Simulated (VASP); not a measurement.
# Driving VASP from ASE on TaAs, part 2 of 3

Do ASE scripts that read TaAs from different structure formats give one answer, and do several routes find one equilibrium volume? All runs use LDA. Left out of this account: 1 further run (fields: a reference on another mesh). The start is a computed cell from the Materials Project.

VASP 6.6.1; LDA; plane waves and PAW (Ta_pv, As).

So far. Step 2 (A single point (LDA, through ASE)): The pressure is -6.58 GPa and the largest force 0.019 eV/Å, so the cell is not at a minimum at these settings. Step 3 (A single point (LDA, through ASE), try 2): The energy lies +5.73 meV an atom from the first script, since this cell and mesh sample the zone at other points.

**4. Relaxing cell and atoms (LDA, through ASE)**

System of this step: TaAs. The structure is tetragonal, space group I4_1md (No. 109). The conventional cell has a = 3.444 Å, b = 3.444 Å, c = 11.736 Å, α = 90.00°, β = 90.00°, γ = 90.00°. Nearest to Ta lie 6 As at 2.61 to 2.62 Å. As has 6 Ta at 2.61 to 2.62 Å nearest. Farther neighbours are not listed.

Properties are meant for the cell that this level of theory prefers, so cell and atoms are relaxed first (ISIF = 3) until forces and stress are small; EDIFFG sets the threshold.

Input file run.py:

```python
import numpy as np
from ase.calculators.vasp import Vasp
from ase.io import read

atoms = read('TaAs.cif')

calc = Vasp(
    xc='lda',
    pp='LDA',
    prec='Accurate',
    encut=400,
    ediff=1e-06,
    nelm=100,
    ismear=-1,
    sigma=0.05,
    lreal=False,
    algo='Normal',
    nbands=22,
    lasph=True,
    lorbit=11,
    lwave=False,
    lcharg=False,
    kpar=4,
    ibrion=2,
    nsw=60,
    isif=3,
    ediffg=-0.01,
    pp_version='64',
    setups={'Ta': '_pv', 'As': ''},
    kpts=(9, 9, 9),
    gamma=True,
    txt='vasp.out',
)
atoms.calc = calc

print("energy (eV):", round(atoms.get_potential_energy(), 6))
print("Fermi level (eV):", round(calc.get_fermi_level(), 4))
print("forces (eV/A):")
print(np.round(atoms.get_forces(), 4))
print("stress (GPa, Voigt, tension positive):", np.round(atoms.get_stress() * 160.21766, 3))
print("cell (A, degrees):", np.round(atoms.cell.cellpar(), 4))
print("volume (A^3):", round(atoms.get_volume(), 4))
print("positions:")
print(np.round(atoms.get_scaled_positions(), 5))
```

Input file TaAs.cif:

```cif
data_TaAs
_cell_length_a 3.44362672
_cell_length_b 3.44362672
_cell_length_c 6.35311108
_cell_angle_alpha 105.72490807
_cell_angle_beta 74.27509193
_cell_angle_gamma 90.00000000
_space_group_name_H-M_alt 'P1'
_space_group_name_Hall 'P 1'
_space_group_IT_number 1
loop_
_space_group_symop_operation_xyz
'x,y,z'
loop_
_atom_site_label
_atom_site_type_symbol
_atom_site_symmetry_multiplicity
_atom_site_Wyckoff_symbol
_atom_site_fract_x
_atom_site_fract_y
_atom_site_fract_z
_atom_site_occupancy
Ta1 Ta 1 a 0.4999673000 0.0000327000 0.0000654000 1
Ta2 Ta 1 a 0.7499673000 0.2500327000 0.5000654000 1
As1 As 1 a 0.0826321200 0.4173678800 0.8347357600 1
As2 As 1 a 0.3326321200 0.6673678800 0.3347357600 1
```

PAW data sets: Ta_pv and As (LDA family, release 64).

On the command line:

```bash
$ export ASE_VASP_COMMAND="mpirun -np 4 vasp_std"
$ python run.py
```

The program printed:

```text
energy (eV): -38.94526
Fermi level (eV): 7.2858
forces (eV/A):
[[-0.      0.     -0.0002]
 [-0.      0.     -0.0002]
 [ 0.     -0.      0.0002]
 [ 0.     -0.      0.0002]]
stress (GPa, Voigt, tension positive): [ 0.015  0.015  0.021 -0.     0.    -0.   ]
cell (A, degrees): [  3.4113   3.4113   6.2523 105.8311  74.1689  90.    ]
volume (A^3): 67.126
positions:
[[0.5003 0.9997 0.9994]
 [0.7503 0.2497 0.4994]
 [0.0823 0.4177 0.8354]
 [0.3323 0.6677 0.3354]]
```

Run time: 1.9 min. Hardware: 4 MPI ranks of AMD EPYC 7R43, shared host; peak memory 0.62 GiB.

The INCAR that ASE wrote:

```
ENCUT = 400.000000
SIGMA = 0.050000
EDIFF = 1.00e-06
EDIFFG = -1.00e-02
ALGO = Normal
PREC = Accurate
IBRION = 2
ISIF = 3
ISMEAR = -1
KPAR = 4
LORBIT = 11
NBANDS = 22
NELM = 100
NSW = 60
LASPH = .TRUE.
LCHARG = .FALSE.
LWAVE = .FALSE.
LREAL = .FALSE.
```

ASE turned this into the KPOINTS:

```
KPOINTS created by Atomic Simulation Environment
0
Gamma
9 9 9
0 0 0
```

vasp.out:

```text
[... set-up lines as in an earlier step ...]
 entering main loop
       N       E                     dE             d eps       ncg     rms          rms(c)
DAV:   1     0.204924183592E+03    0.20492E+03   -0.14617E+04  3332   0.115E+03
DAV:   2    -0.315252725215E+02   -0.23645E+03   -0.22669E+03  3842   0.326E+02
DAV:   3    -0.406264268312E+02   -0.91012E+01   -0.88537E+01  4236   0.587E+01
DAV:   4    -0.407860983200E+02   -0.15967E+00   -0.15886E+00  4052   0.736E+00
DAV:   5    -0.407901335283E+02   -0.40352E-02   -0.40317E-02  4312   0.886E-01    0.210E+01
DAV:   6    -0.390265044143E+02    0.17636E+01   -0.54778E+00  4016   0.139E+01    0.876E+00
DAV:   7    -0.389172130860E+02    0.10929E+00   -0.44100E-01  4652   0.405E+00    0.258E+00
DAV:   8    -0.388964909443E+02    0.20722E-01   -0.41614E-02  4124   0.944E-01    0.272E-01
DAV:   9    -0.388960491971E+02    0.44175E-03   -0.37266E-03  4220   0.306E-01    0.115E-01
DAV:  10    -0.388959556118E+02    0.93585E-04   -0.47247E-04  4050   0.169E-01    0.216E-02
DAV:  11    -0.388959543283E+02    0.12835E-05   -0.26654E-05  4442   0.293E-02    0.138E-02
DAV:  12    -0.388959525036E+02    0.18246E-05   -0.94287E-06  4102   0.212E-02    0.143E-03
DAV:  13    -0.388959524871E+02    0.16515E-07   -0.37977E-07  2490   0.423E-03
   1 F= -.38895952E+02 E0= -.38892833E+02  d E =-.388960E+02
 curvature:   0.00 expect dE= 0.000E+00 dE for cont linesearch  0.000E+00
 trial: gam= 0.00000 g(F)=  0.682E-04 g(S)=  0.295E+00 ort = 0.000E+00 (trialstep = 0.100E+01)
 search vector abs. value=  0.296E+00
 bond charge predicted
       N       E                     dE             d eps       ncg     rms          rms(c)
DAV:   1    -0.402977576787E+02   -0.14018E+01   -0.49882E+01  3354   0.653E+01    0.114E+01
DAV:   2    -0.390389845763E+02    0.12588E+01   -0.25093E+00  3354   0.133E+01    0.418E+00
DAV:   3    -0.387441113551E+02    0.29487E+00   -0.76938E-01  3792   0.704E+00    0.115E+00
DAV:   4    -0.387313979022E+02    0.12713E-01   -0.72749E-02  4072   0.152E+00    0.410E-01
DAV:   5    -0.387307734604E+02    0.62444E-03   -0.46282E-02  3918   0.165E+00    0.650E-01
DAV:   6    -0.387286147252E+02    0.21587E-02   -0.67261E-03  3944   0.569E-01    0.157E-01
DAV:   7    -0.387285523221E+02    0.62403E-04   -0.12267E-03  4622   0.195E-01    0.373E-02
DAV:   8    -0.387285477304E+02    0.45916E-05   -0.10505E-04  3952   0.615E-02    0.128E-02
DAV:   9    -0.387285446658E+02    0.30647E-05   -0.16082E-05  4014   0.235E-02    0.267E-03
DAV:  10    -0.387285446788E+02   -0.13017E-07   -0.46192E-07  2334   0.479E-03
   2 F= -.38728545E+02 E0= -.38725647E+02  d E =0.167408E+00
[...]
3 F= -.38947040E+02 E0= -.38943996E+02  d E =-.510871E-01
[...]
4 F= -.38947068E+02 E0= -.38944026E+02  d E =-.511159E-01
[...]
5 F= -.38948091E+02 E0= -.38944995E+02  d E =-.102215E-02
[...]
6 F= -.38948285E+02 E0= -.38945166E+02  d E =-.121645E-02
[...]
7 F= -.38948375E+02 E0= -.38945247E+02  d E =-.904019E-04
 trial-energy change:   -0.000090  1 .order   -0.000090   -0.000268    0.000087
 step:   0.7414(harm=  0.7414)  dis= 0.00145  next Energy=   -38.948386 (dE=-0.101E-03)
 bond charge predicted
       N       E                     dE             d eps       ncg     rms          rms(c)
DAV:   1    -0.389483728819E+02    0.30007E-05   -0.17389E-03  3324   0.340E-01    0.870E-03
DAV:   2    -0.389483860538E+02   -0.13172E-04   -0.14622E-04  3642   0.920E-02    0.395E-03
DAV:   3    -0.389483860609E+02   -0.70854E-08   -0.16641E-06  3260   0.988E-03
   8 F= -.38948386E+02 E0= -.38945260E+02  d E =-.101245E-03
 curvature:  -0.43 expect dE=-0.825E-06 dE for cont linesearch -0.239E-08
 trial: gam= 0.00999 g(F)=  0.111E-07 g(S)=  0.190E-05 ort = 0.132E-05 (trialstep = 0.934E+00)
 search vector abs. value=  0.197E-05
 reached required accuracy - stopping structural energy minimisation
```

From OUTCAR (step 4):

```text
  LATTYP: Found a body centered tetragonal cell.
 ALAT       =     3.4436267200
 C/A-ratio  =     3.4080009329

 Found     75 irreducible k-points:

   NELECT =      32.0000    total number of electrons

 E-fermi :   7.2858

 k-point     1 :       0.0000    0.0000    0.0000
  band No.  band energies     occupation
    ...
     12       4.7724      2.00000
     13       4.8605      2.00000
     14       5.2872      2.00000
     15       5.6448      2.00000
     16       5.6448      2.00000
     17       8.1929      0.00000
     18       8.9015      0.00000
     19       9.7579      0.00000
     20      10.5114      0.00000
     21      10.5114      0.00000
    ...

 k-point     2 :       0.1111    0.0000    0.0000
  band No.  band energies     occupation
    ...
     12       4.6390      2.00000
     13       5.0076      2.00000
     14       5.1990      2.00000
     15       5.5805      2.00000
     16       5.8938      2.00000
     17       7.9771      0.00000
     18       8.6370      0.00000
     19       9.6272      0.00000
     20      10.1056      0.00000
     21      10.6576      0.00000
    ...

  Total       -0.0064227     -0.0064227     -0.0086508     -0.0000000      0.0000000     -0.0000000
  in kB       -0.1532973     -0.1532973     -0.2064792     -0.0000000      0.0000000     -0.0000000
  external PRESSURE =      -0.1710246 kB  Pullay stress =       0.0000000 kB

  energy-cutoff  :      400.00
  volume of cell :       67.13
      direct lattice vectors                 reciprocal lattice vectors
     3.411313492 -0.000000000 -0.000000000     0.293142217  0.000000000 -0.086680709
     0.000000000  3.411313492  0.000000000     0.000000000  0.293142217  0.086680709
     1.705656748 -1.705656748  5.768296154     0.000000000 -0.000000000  0.173361418

 POSITION                                       TOTAL-FORCE (eV/Angst)
 -----------------------------------------------------------------------------------
      3.41131      1.70566      5.76483        -0.000000      0.000000     -0.000240
      3.41131     -0.00000      2.88069        -0.000000      0.000000     -0.000240
      1.70566     -0.00000      4.81884         0.000000     -0.000000      0.000240
      1.70566      1.70566      1.93469         0.000000     -0.000000      0.000240
 -----------------------------------------------------------------------------------
    total drift:                               -0.000002      0.000002     -0.000855

  FREE ENERGIE OF THE ION-ELECTRON SYSTEM (eV)
  ---------------------------------------------------
  free  energy   TOTEN  =       -38.9483860609 eV

  energy  without entropy=      -38.9421338615  energy(sigma->0) =      -38.94525996

 reached required accuracy - stopping structural energy minimisation

 total charge
# of ion       s       p       d       tot
------------------------------------------
    1        0.283   6.171   2.465   8.920
    2        0.283   6.171   2.465   8.920
    3        1.198   1.709   0.088   2.995
    4        1.198   1.709   0.088   2.995
--------------------------------------------------
tot          2.962  15.760   5.106  23.828

[... 6 parts as in an earlier step ...]

[... 6 further parts left out ...]
```

The run keeps the 8 symmetry operations of its start, so it cannot find a distortion of lower symmetry.

The steps of the relaxation:

```csv
step,energy less that of the first step (eV),largest force (eV/Å),pressure (GPa),volume (Å³)
1,0.0000,0.0188,-6.58,69.59
2,0.1674,0.0561,16.43,62.64
3,-0.0511,0.0301,-0.18,67.23
4,-0.0511,0.0303,0.01,67.17
5,-0.0521,0.0334,0.01,67.14
6,-0.0523,0.0354,0.01,67.12
7,-0.0524,0.0114,-0.02,67.13
8,-0.0524,0.0002,-0.02,67.13
```

```csv
"conventional cell, symmetrised",before,after,change
a (Å),3.444,3.411,-0.9 %
b (Å),3.444,3.411,-0.9 %
c (Å),11.736,11.537,-1.7 %
volume (Å³/atom),17.40,16.78,-3.5 %
```

Final coordinates:

```
Ta As
1.0
     3.41131    0.00000    0.00000
     0.00000    3.41131    0.00000
     1.70566   -1.70566    5.76830
Ta As
2 2
Direct
  0.50030 0.99970 0.99940
  0.75030 0.24970 0.49940
  0.08230 0.41770 0.83540
  0.33230 0.66770 0.33540
```

Numbers from this step:

```
electrons                       : 32
bands                           : 22
irreducible k-points            : 75
free energy (TOTEN)             : -38.95 eV
energy at zero smearing         : -38.95 eV
Fermi energy                    : 7.286 eV
pressure                        : -0.01710 GPa
metallic                        : yes
SCF cycles over all ionic steps : 54
```

It ends with forces under 0.001 eV/Å and a pressure of -0.02 GPa.

**5. Equation of state by an ASE loop (LDA)**

An ASE loop scales the volume and fits the energies, which gives the bulk modulus from energies alone.

Input file run.py:

```python
import numpy as np
from ase.calculators.vasp import Vasp
from ase.io import read
from ase.eos import EquationOfState
from ase.units import GPa

atoms = read('TaAs.cif')

calc = Vasp(
    xc='lda',
    pp='LDA',
    prec='Accurate',
    encut=400,
    ediff=1e-06,
    nelm=100,
    ismear=-1,
    sigma=0.05,
    lreal=False,
    algo='Normal',
    nbands=22,
    lasph=True,
    lorbit=11,
    lwave=False,
    lcharg=False,
    kpar=4,
    isif=2,
    pp_version='64',
    setups={'Ta': '_pv', 'As': ''},
    kpts=(9, 9, 9),
    gamma=True,
    txt='vasp.out',
)
atoms.calc = calc

cell, volumes, energies = atoms.get_cell(), [], []
for x in [0.94, 0.96, 0.98, 1.0, 1.02, 1.04, 1.06]:
    atoms.set_cell(cell * x ** (1 / 3), scale_atoms=True)
    volumes.append(atoms.get_volume())
    energies.append(atoms.get_potential_energy())
    print(f"{x:.2f}  V = {volumes[-1]:.4f} A^3  E = {energies[-1]:.6f} eV")
v0, e0, b0 = EquationOfState(volumes, energies, eos="birchmurnaghan").fit()
print(f"V0 = {v0:.4f} A^3  E0 = {e0:.6f} eV  B0 = {b0 / GPa:.2f} GPa")
```

TaAs.cif is that of step 4.

The program printed:

```text
0.94  V = 65.4102 A^3  E = -38.911749 eV
0.96  V = 66.8020 A^3  E = -38.941567 eV
0.98  V = 68.1937 A^3  E = -38.933945 eV
1.00  V = 69.5854 A^3  E = -38.892833 eV
1.02  V = 70.9771 A^3  E = -38.821792 eV
1.04  V = 72.3688 A^3  E = -38.724023 eV
1.06  V = 73.7605 A^3  E = -38.602407 eV
V0 = 67.1944 A^3  E0 = -38.943039 eV  B0 = 201.57 GPa
```

Wall time 4 min (4 MPI ranks); peak memory 0.64 GiB; 11 min of CPU time.

ASE turned this into the INCAR:

```
ENCUT = 400.000000
SIGMA = 0.050000
EDIFF = 1.00e-06
ALGO = Normal
PREC = Accurate
ISIF = 2
ISMEAR = -1
KPAR = 4
LORBIT = 11
NBANDS = 22
NELM = 100
LASPH = .TRUE.
LCHARG = .FALSE.
LWAVE = .FALSE.
LREAL = .FALSE.
```

The KPOINTS that ASE wrote:

```
KPOINTS created by Atomic Simulation Environment
0
Gamma
9 9 9
0 0 0
```

VASP's own log, vasp.out (the last of its runs):

```text
[banner, memory and clock lines left out]
running    4 mpi-ranks, on    1 nodes
 distrk:  each k-point on    1 cores,    4 groups
 distr:  one band on    1 cores,    1 groups

 POSCAR found type information on POSCAR TaAs
 POSCAR found :  2 types and       4 ions
 LDA part: xc-table for (Slater(with rela. corr.)+CA(PZ))
 , standard interpolation
 POSCAR, INCAR and KPOINTS ok, starting setup
 FFT: planning ... GRIDC
 FFT: planning ... GRID_SOFT
 FFT: planning ... GRID
 WAVECAR not read
 WARNING: random wavefunctions but no delay for mixing, default for NELMDL
 entering main loop
       N       E                     dE             d eps       ncg     rms          rms(c)
DAV:   1     0.201604602350E+03    0.20160E+03   -0.14523E+04  3356   0.114E+03
DAV:   2    -0.316117776048E+02   -0.23322E+03   -0.22384E+03  3940   0.321E+02
DAV:   3    -0.405330027117E+02   -0.89212E+01   -0.86951E+01  4262   0.570E+01
DAV:   4    -0.406832059095E+02   -0.15020E+00   -0.14924E+00  4150   0.708E+00
DAV:   5    -0.406868590431E+02   -0.36531E-02   -0.36496E-02  4238   0.858E-01    0.188E+01
DAV:   6    -0.387287140776E+02    0.19581E+01   -0.65549E+00  4088   0.145E+01    0.745E+00
DAV:   7    -0.386279498521E+02    0.10076E+00   -0.43070E-01  4570   0.388E+00    0.245E+00
DAV:   8    -0.386062314534E+02    0.21718E-01   -0.39930E-02  3988   0.871E-01    0.270E-01
DAV:   9    -0.386057534398E+02    0.47801E-03   -0.31477E-03  4344   0.272E-01    0.125E-01
DAV:  10    -0.386056797690E+02    0.73671E-04   -0.43239E-04  4074   0.162E-01    0.217E-02
DAV:  11    -0.386056759210E+02    0.38480E-05   -0.19398E-05  4240   0.295E-02    0.131E-02
DAV:  12    -0.386056746203E+02    0.13006E-05   -0.70002E-06  3998   0.186E-02    0.177E-03
DAV:  13    -0.386056745980E+02    0.22328E-07   -0.30690E-07  2544   0.384E-03
   1 F= -.38605675E+02 E0= -.38602407E+02  d E =-.653526E-02
```

From OUTCAR (step 5):

```text
   ENCUT  =  400.0 eV  29.40 Ry    5.42 a.u.   5.73  5.73 10.56*2*pi/ulx,y,z

   NELECT =      32.0000    total number of electrons

 E-fermi :   6.3441

 k-point     1 :       0.0000    0.0000    0.0000
  band No.  band energies     occupation
    ...
     12       3.9972      2.00000
     13       4.2073      2.00000
     14       4.5541      2.00000
     15       4.7957      2.00000
     16       4.7957      2.00000
     17       7.1752      0.00000
     18       7.7689      0.00000
     19       8.5051      0.00000
     20       9.2061      0.00000
     21       9.2061      0.00000
    ...

  Total       -7.2455368     -7.2455368     -6.6720149      0.0000000      0.0000000     -0.0000000
  in kB     -157.3828369   -157.3828369   -144.9251669      0.0000000      0.0000001     -0.0000001
  external PRESSURE =    -153.2302802 kB  Pullay stress =       0.0000000 kB

 POSITION                                       TOTAL-FORCE (eV/Angst)
 -----------------------------------------------------------------------------------
      1.75558     -0.00000      0.00039         0.000000     -0.000000      0.006674
      3.51117     -0.00000      2.99191         0.000000     -0.000000      0.006674
      1.75558     -0.00000      4.99425        -0.000000      0.000000     -0.006674
      1.75558      1.75558      2.00273        -0.000000      0.000000     -0.006674
 -----------------------------------------------------------------------------------
    total drift:                                0.000002     -0.000002     -0.000441

  FREE ENERGIE OF THE ION-ELECTRON SYSTEM (eV)
  ---------------------------------------------------
  free  energy   TOTEN  =       -38.6056745980 eV

  energy  without entropy=      -38.5991393424  energy(sigma->0) =      -38.60240697

[... 4 parts as in an earlier step ...]

[... 12 further parts left out ...]
```

This step gave:

| Quantity | Value |
| --- | --- |
| bulk modulus | 201.6 GPa |
| equilibrium volume of the fit | 16.80 Å³/atom |

The fitted volume lies +0.10 % from the relaxed one.

[end of part 2 of 3]

[Lines on the potential files, build, host, timing and source positions are cut from VASP's logs without a mark.]

[Logs are printed without paths, hosts, clocks, repeated set-up lines and the standing remarks that a program may print on its own settings, such as how far it seeks lower states.]

[Hosts, paths, dates, database ids (printed as entryN), source tags and the programs' standing remarks are cut or masked in the printed files.]

[A measured line is paired with the nearest computed mode of its activity, which favours agreement.]

[In band tables of VASP the shares of atoms and orbitals are scaled to a sum of 1 inside the atoms' spheres.]
